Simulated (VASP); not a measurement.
# LiGe12 (a cell with a defect) in VASP: further runs

The runs below take LiGe12 (a cell with a defect) through single point, with PBE.

Program: VASP 6.6.1. These are calculated values, not measurements. Logs are shortened: lines on timing, memory, paths and dates and some standing lists are left out, and cuts for length are marked.

## Step 1: The cell of the first run

The cell holds a defect, 13 atoms: a = 6.021 Å, b = 6.021 Å, c = 7.131 Å, α = 90.00°, β = 90.00°, γ = 90.00°.

## Step 2: Single point, PBE

Contents of INCAR:

```
SYSTEM = LiGe12
PREC = Accurate
ENCUT = 650
EDIFF = 1E-6
ISMEAR = 0
SIGMA = 0.05
LREAL = .FALSE.
LASPH = .TRUE.
NELM = 120
ALGO = Normal
ISIF = 2
LWAVE = .FALSE.
LCHARG = .FALSE.
GGA = PE
NBANDS = 98
GGA_COMPAT = .FALSE.
KPAR = 4
```

Contents of KPOINTS:

```
regular mesh
0
G
  4 4 4
  0 0 0
```

Contents of POSCAR:

```
LiGe12
1.0
    6.0209108791      0.0000000000      0.0000000000
    0.0000000000      6.0209108791      0.0000000000
    0.0000000000      0.0000000000      7.1306845632
Ge Li
12 1
Direct
    0.0870898561      0.0870898561      0.0000000000
    0.4129101439      0.5870898561      0.7500000000
    0.9129101439      0.9129101439      0.5000000000
    0.5870898561      0.4129101439      0.2500000000
    0.1705470826      0.3704075755      0.2517379997
    0.1295924245      0.6705470826      0.0017379997
    0.8294529174      0.6295924245      0.7517379997
    0.8704075755      0.3294529174      0.5017379997
    0.6705470826      0.1295924245      0.9982620003
    0.6295924245      0.8294529174      0.2482620003
    0.3294529174      0.8704075755      0.4982620003
    0.3704075755      0.1705470826      0.7482620003
   -0.0294529174     -0.4295924245      0.4517379997
```

Potentials or basis: VASP PAW PBE potentials, release 64 (Ge_d, Li_sv).

On the command line:

```sh
$ cat potpaw_PBE.64/Ge_d/POTCAR potpaw_PBE.64/Li_sv/POTCAR > POTCAR
$ mpirun -np 4 vasp_std > vasp.out
```

OUTCAR:

```text
SYSTEM = LiGe12
   PREC = Accurate
   ENCUT = 650
   EDIFF = 1E-6
   ISMEAR = 0
   LREAL = .FALSE.
   LASPH = .TRUE.
   NELM = 120
   ISIF = 2
   GGA = PE

 ion  position               nearest neighbor table
   1  0.087  0.087  0.000-   6 2.52   9 2.52   5 2.53  12 2.53
   2  0.413  0.587  0.750-   7 2.52  12 2.52  11 2.53   6 2.53
   3  0.913  0.913  0.500-  13 2.12  11 2.52   8 2.52   7 2.53  10 2.53
   4  0.587  0.413  0.250-   5 2.52  10 2.52   9 2.53   8 2.53
   5  0.171  0.370  0.252-  13 2.22   4 2.52   1 2.53   8 2.55   6 2.55
   6  0.130  0.671  0.002-   1 2.52   2 2.53   5 2.55   7 2.55
   7  0.829  0.630  0.752-  13 2.33   2 2.52   3 2.53   8 2.55   6 2.55
   8  0.870  0.329  0.502-  13 1.61   3 2.52   4 2.53   7 2.55   5 2.55
   9  0.671  0.130  0.998-   1 2.52   4 2.53  10 2.55  12 2.55
  10  0.630  0.829  0.248-   4 2.52   3 2.53   9 2.55  11 2.55
  11  0.329  0.870  0.498-   3 2.52   2 2.53  10 2.55  12 2.55
  12  0.370  0.171  0.748-   2 2.52   1 2.53   9 2.55  11 2.55
  13  0.971  0.570  0.452-   8 1.61   3 2.12   5 2.22   7 2.33

  LATTYP: Found a simple tetragonal cell.
 ALAT       =     6.0209108791
 C/A-ratio  =     1.1843198988

  Lattice vectors:

 A1 = (   6.0209108791,   0.0000000000,   0.0000000000)
 A2 = (   0.0000000000,   6.0209108791,   0.0000000000)
 A3 = (   0.0000000000,   0.0000000000,   7.1306845632)

Analysis of symmetry for initial positions (statically):
=====================================================================
 Subroutine PRICEL returns:
 Original cell was already a primitive cell.

 Routine SETGRP: Setting up the symmetry group for a
 simple tetragonal supercell.

 Subroutine GETGRP returns: Found  1 space group operations
 (whereof  1 operations were pure point group operations)
 out of a pool of 16 trial point group operations.

The static configuration has the point symmetry C_1 .

Analysis of symmetry for dynamics (positions and initial velocities):
=====================================================================
 Subroutine PRICEL returns:
 Original cell was already a primitive cell.

 Routine SETGRP: Setting up the symmetry group for a
 simple tetragonal supercell.

 Subroutine GETGRP returns: Found  1 space group operations
 (whereof  1 operations were pure point group operations)
 out of a pool of 16 trial point group operations.

The dynamic configuration has the point symmetry C_1 .

 Subroutine INISYM returns: Found  1 space group operations
 (whereof  1 operations are pure point group operations),
 and found     1 'primitive' translations

----------------------------------------------------------------------------------------

                                     Primitive cell

  volume of cell :     258.4971

  direct lattice vectors                    reciprocal lattice vectors
     6.020910879  0.000000000  0.000000000     0.166087826  0.000000000  0.000000000
     0.000000000  6.020910879  0.000000000     0.000000000  0.166087826  0.000000000
     0.000000000  0.000000000  7.130684563     0.000000000  0.000000000  0.140238990

  length of vectors
     6.020910879  6.020910879  7.130684563     0.166087826  0.166087826  0.140238990

  position of ions in fractional coordinates (direct lattice)
     0.087089856  0.087089856  0.000000000
     0.412910144  0.587089856  0.750000000
     0.912910144  0.912910144  0.500000000
     0.587089856  0.412910144  0.250000000
     0.170547083  0.370407576  0.251738000
     0.129592424  0.670547083  0.001738000
     0.829452917  0.629592424  0.751738000
     0.870407576  0.329452917  0.501738000
     0.670547083  0.129592424  0.998262000
     0.629592424  0.829452917  0.248262000
     0.329452917  0.870407576  0.498262000
     0.370407576  0.170547083  0.748262000
     0.970547083  0.570407575  0.451738000

  ion indices of the primitive-cell ions
   primitive index   ion index
                 1           1
                 2           2
                 3           3
                 4           4
                 5           5
                 6           6
                 7           7
                 8           8
                 9           9
                10          10
                11          11
                12          12
                13          13

----------------------------------------------------------------------------------------

 KPOINTS: regular mesh

Automatic generation of k-mesh.
 Grid dimensions read from file:
 generate k-points for:    4    4    4

 Generating k-lattice:

  Cartesian coordinates                     Fractional coordinates (reciprocal lattice)
     0.041521957  0.000000000  0.000000000     0.250000000  0.000000000  0.000000000
     0.000000000  0.041521957  0.000000000     0.000000000  0.250000000  0.000000000
     0.000000000  0.000000000  0.035059747     0.000000000  0.000000000  0.250000000

  Length of vectors
     0.041521957  0.041521957  0.035059747

  Shift w.r.t. Gamma in fractional coordinates (k-lattice)
     0.000000000  0.000000000  0.000000000

 Subroutine IBZKPT returns following result:
 ===========================================

 Found     36 irreducible k-points:

 Following reciprocal coordinates:
            Coordinates               Weight
  0.000000  0.000000  0.000000      1.000000
  0.250000  0.000000  0.000000      2.000000
  0.000000  0.250000  0.000000      2.000000
  0.500000  0.000000  0.000000      1.000000
  0.000000  0.500000  0.000000      1.000000
  0.250000  0.250000  0.000000      2.000000
[... 16 lines left out ...]
 -0.250000  0.500000  0.250000      2.000000
  0.500000 -0.250000  0.250000      2.000000
 [... further k-points ...]
   k-points           NKPTS =     36   k-points in BZ     NKDIM =     36   number of bands    NBANDS=     98
   number of dos      NEDOS =    301   number of ions     NIONS =     13
   total plane-waves  NPLWV = 150000
   dimension x,y,z NGX =    50 NGY =   50 NGZ =   60
   dimension x,y,z NGXF=   100 NGYF=  100 NGZF=  120
   ions per type =              12   1
   NGX,Y,Z   is equivalent  to a cutoff of  13.81, 13.81, 13.99 a.u.
   NGXF,Y,Z  is equivalent  to a cutoff of  27.61, 27.61, 27.98 a.u.
 SYSTEM =  LiGe12
   PREC   = accura    normal or accurate (medium, high low for compatibility)
   ISTART =      0    job   : 0-new  1-cont  2-samecut
   ICHARG =      2    charge: 1-file 2-atom 10-const
   ISPIN  =      1    spin polarized calculation?
   LNONCOLLINEAR =      F non collinear calculations
   LSORBIT =      F    spin-orbit coupling
   LASPH  =      T    aspherical Exc in radial PAW
   ENCUT  =  650.0 eV  47.77 Ry    6.91 a.u.  12.52 12.52 14.82*2*pi/ulx,y,z
   NELM   =    120;   NELMIN=  2; NELMDL= -5     # of ELM steps
   EDIFF  = 0.1E-05   stopping-criterion for ELM
   LREAL  =      F    real-space projection
   EDIFFG = 0.1E-04   stopping-criterion for IOM
   NSW    =      0    number of steps for IOM
   IBRION =     -1    ionic relax: 0-MD 1-quasi-New 2-CG
   NFREE  =      0    steps in history (QN), initial steepest desc. (CG)
   ISIF   =      2    stress and relaxation
   ISYM   =      2    0-nonsym 1-usesym 2-fastsym
   POTIM  = 0.5000    time-step for ionic-motion
   TEBEG  =    0.0;   TEEND  =   0.0 temperature during run
   PSTRESS=    0.0 pullay stress
   NELECT =     171.0000    total number of electrons
   NUPDOWN=      -1.0000    fix difference up-down
   EMIN   =  10.00;   EMAX   =-10.00  energy-range for DOS
   EFERMI =   0.00;   METHOD = LEGACY
   ISMEAR =     0;   SIGMA  =   0.05  broadening in eV -4-tet -1-fermi 0-gaus
   EFERMI_NEDOS =   21; number of points for ismear=-14 and -15
   IALGO  =     38    algorithm
   IMIX   =      4    mixing-type and parameters
     AMIX     =   0.40;   BMIX     =  1.00
     AMIX_MAG =   1.60;   BMIX_MAG =  1.00
  volume/ion in A,a.u.               =      19.88       134.19
  Fermi-wavevector in a.u.,A,eV,Ry     =   1.426445  2.695590 27.684386  2.034745
  Thomas-Fermi vector in A             =   2.546721
   LORBIT       =      0    0 simple, 1 ext, 2 COOP (PROOUT), +10 PAW based schemes
   GGA     = PE    functional components
   LHFCALC =     F    Hartree Fock is set to
   AEXX    =    0.0000 exact exchange contribution
   IVDW    =     0    specifies the selected vdW correction
   LEPSILON=     F    determine dielectric tensor
   LRPA    =     F    only Hartree local field effects (RPA)
 non-spin polarized calculation
 Gauss-broadening in eV      SIGMA  =   0.05
  energy-cutoff  :      650.00
  volume of cell :      258.50
 maximum number of plane-waves:      9773
   NGX = 25   NGY = 25   NGZ = 29

 number of electron     171.0000001 magnetization

 Free energy of the ion-electron system (eV)
  ---------------------------------------------------
  ext. energy  EPLUGINS =         0.00000000
  ---------------------------------------------------
  free energy    TOTEN  =       -50.27570050 eV

  energy without entropy =      -50.26926762  energy(sigma->0) =      -50.27248406

 E-fermi :   5.9704     XC(G=0): -10.4977

 val. band max:        5.9677393687   @ k =  -0.2500   0.5000   0.0000
 cond. band min:       5.9751888242   @ k =  -0.2500   0.2500   0.0000
 fundamental gap:      0.0074494555
 Fermi energy:         5.9703736103

 k-point     1 :       0.0000    0.0000    0.0000
  band No.  band energies     occupation
      1     -42.0787      2.00000
      2     -19.6546      2.00000
      3     -19.6344      2.00000
      4     -19.5842      2.00000
      5     -19.4587      2.00000
      6     -19.4274      2.00000
[... 89 lines left out ...]
     96       9.4419      0.00000
     97       9.5952      0.00000

 k-point     2 :       0.2500    0.0000    0.0000
  band No.  band energies     occupation
      1     -42.0787      2.00000
      2     -19.6545      2.00000
      3     -19.6345      2.00000
      4     -19.5839      2.00000
      5     -19.4599      2.00000
      6     -19.4270      2.00000
[... 2189 lines left out ...]
     96       8.8923      0.00000
     97       8.9794      0.00000

 k-point    24 :       0.5000   -0.2500    0.2500
  band No.  band energies     occupation
      1     -42.0786      2.00000
      2     -19.6574      2.00000
      3     -19.6330      2.00000
      4     -19.5833      2.00000
      5     -19.4615      2.00000
      6     -19.4261      2.00000
[... 89 lines left out ...]
     96       8.9048      0.00000
     97       9.0004      0.00000

 [... further k-points ...]

 [bands above 97 left out]

------------------------ aborting loop because EDIFF is reached ----------------------------------------

  FORCE on cell =-STRESS in cart. coord.  units (eV):
  Direction    XX          YY          ZZ          XY          YZ          ZX
  --------------------------------------------------------------------------------------
  -------------------------------------------------------------------------------------
  Total        6.4972448     22.3089410      6.9520169      4.6511389     -1.7256019     -3.5235580
  in kB       40.2702372    138.2718946     43.0889371     28.8279838    -10.6953642    -21.8391827
  external PRESSURE =      73.8770230 kB  Pullay stress =       0.0000000 kB

 VOLUME and BASIS-vectors are now :
 -----------------------------------------------------------------------------
  energy-cutoff  :      650.00
  volume of cell :      258.50
      direct lattice vectors                 reciprocal lattice vectors
     6.020910879  0.000000000  0.000000000     0.166087826  0.000000000  0.000000000
     0.000000000  6.020910879  0.000000000     0.000000000  0.166087826  0.000000000
     0.000000000  0.000000000  7.130684563     0.000000000  0.000000000  0.140238990

 POSITION                                       TOTAL-FORCE (eV/Angst)
 -----------------------------------------------------------------------------------
      0.52436      0.52436      0.00000        -0.051705      0.067851      0.037843
      2.48610      3.53482      5.34801        -0.002302      0.004828      0.006462
      5.49655      5.49655      3.56534        -0.523406      2.225625      0.413074
      3.53482      2.48610      1.78267        -0.068393      0.047719     -0.212416
      1.02685      2.23019      1.79506         0.889421     -0.786070     -0.906020
      0.78026      4.03730      0.01239         0.016819      0.042770      0.050961
      4.99406      3.79072      5.36041        -0.330110      0.221968      1.059165
      5.24065      1.98361      3.57774        -4.115207    -10.910039      2.657197
      4.03730      0.78026      7.11829         0.076198     -0.013397     -0.065392
      3.79072      4.99406      1.77028        -0.085288     -0.060721     -0.178960
      1.98361      5.24065      3.55295         0.228269      0.015363     -0.039189
      2.23019      1.02685      5.33562         0.031261      0.011630      0.000507
      5.84358      3.43437      3.22120         3.934443      9.132472     -2.823231
 -----------------------------------------------------------------------------------
    total drift:                               -0.000095      0.000166      0.000462

  FREE ENERGIE OF THE ION-ELECTRON SYSTEM (eV)
  ---------------------------------------------------
  free  energy   TOTEN  =       -50.2757005041 eV

  energy  without entropy=      -50.2692676208  energy(sigma->0) =      -50.27248406
```

Wall time 8 min (4 MPI ranks of Intel Xeon Platinum 8375C at 2.90GHz (Ice Lake), shared host); peak memory 0.93 GiB.

What came out:

```yaml
Free_energy: -50.2757 eV
Pressure: 7.4 GPa
Largest_force: 11.959 eV/Å
Band_gap_on_the_k_mesh: zero (an odd number of electrons rules out a gap without spin polarisation)
```

Forces in eV/Å, atoms in the order of the input:
```
Ge   -0.052   0.068   0.038
Ge   -0.002   0.005   0.006
Ge   -0.523   2.226   0.413
Ge   -0.068   0.048  -0.212
Ge    0.889  -0.786  -0.906
Ge    0.017   0.043   0.051
Ge   -0.330   0.222   1.059
Ge   -4.115 -10.910   2.657
Ge    0.076  -0.013  -0.065
Ge   -0.085  -0.061  -0.179
Ge    0.228   0.015  -0.039
Ge    0.031   0.012   0.001
Li    3.934   9.132  -2.823
```

Caveat: atoms lie so close that the PAW spheres overlap strongly, which falsifies energies and pressures.

## Step 3: Single point, PBE

Contents of INCAR:

```
SYSTEM = LiGe12
  PREC = Accurate
  ENCUT = 650
  EDIFF = 1E-6
  ISMEAR = 0
  SIGMA = 0.05
  LREAL = .False.
  LASPH = .True.
  NELM = 120
  ALGO = Normal
  ISIF = 2
  LWAVE = .False.
  LCHARG = .False.
  GGA = PE
  NBANDS = 98
  GGA_COMPAT = .False.
  KPAR = 4
```

Contents of KPOINTS:

```
regular mesh
0
Gamma
  4 4 4
  0 0 0
```

Changes to POSCAR since step 2:

```diff
@@ -20,2 +20,2 @@
     0.3704075755      0.1705470826      0.7482620003
-   -0.0294529174     -0.4295924245      0.4517379997
+   -0.6294529174     -0.1295924245      1.0517379997
```

Potentials or basis: VASP PAW PBE potentials, release 64 (Ge_d, Li_sv).

On the command line:

```sh
$ cat potpaw_PBE.64/Ge_d/POTCAR potpaw_PBE.64/Li_sv/POTCAR > POTCAR
$ mpirun -np 4 vasp_std > vasp.out
```

Wall time 7.2 min (4 MPI ranks of Intel Xeon Platinum 8375C at 2.90GHz (Ice Lake), shared host); peak memory 0.93 GiB.

It converged, with:

```yaml
Free_energy: -52.4581 eV
Pressure: 5.5 GPa
Largest_force: 4.678 eV/Å
Band_gap_on_the_k_mesh: zero (an odd number of electrons rules out a gap without spin polarisation)
```

Forces in eV/Å, atoms in the order of the input:
```
Ge  -1.573  1.204 -0.276
Ge   0.128 -0.020 -0.220
Ge  -0.097  0.021  0.002
Ge   0.045 -0.132  0.063
Ge  -0.024 -0.049  0.198
Ge  -3.572 -2.909 -0.814
Ge   0.103 -0.016  0.052
Ge  -0.006 -0.002  0.071
Ge   0.731  0.596 -0.221
Ge   1.784 -0.358  1.699
Ge  -0.048  0.013 -0.142
Ge  -0.042  0.036 -0.214
Li   2.572  1.617 -0.198
```

Stress tensor (GPa, compression positive):
```
 7.32  1.62  1.78
 1.62  5.95 -0.40
 1.78 -0.40  3.38
```

Levels at points of the mesh, in eV from the Fermi level:
```
           k point  band 83  band 84  band 85  band 86  band 87  band 88
(0.00, 0.00, 0.00)    -1.98    -1.88    -1.27     0.37     0.62     0.73
(0.50, 0.00, 0.00)    -1.63    -1.13    -1.04     0.09     0.17     1.03
(0.00, 0.50, 0.00)    -1.52    -1.24    -1.02    -0.18     0.00     0.96
(0.50, 0.50, 0.00)    -1.35    -1.20    -1.08    -0.08    -0.03     0.33
(0.00, 0.00, 0.50)    -2.09    -1.78    -1.61    -0.41    -0.21     0.46
(0.50, 0.00, 0.50)    -1.71    -1.54    -1.50    -0.34    -0.27     0.20
(0.00, 0.50, 0.50)    -1.76    -1.66    -1.45    -0.34    -0.31     0.13
(0.50, 0.50, 0.50)    -1.94    -1.91    -1.87    -0.05     0.21     0.27
```
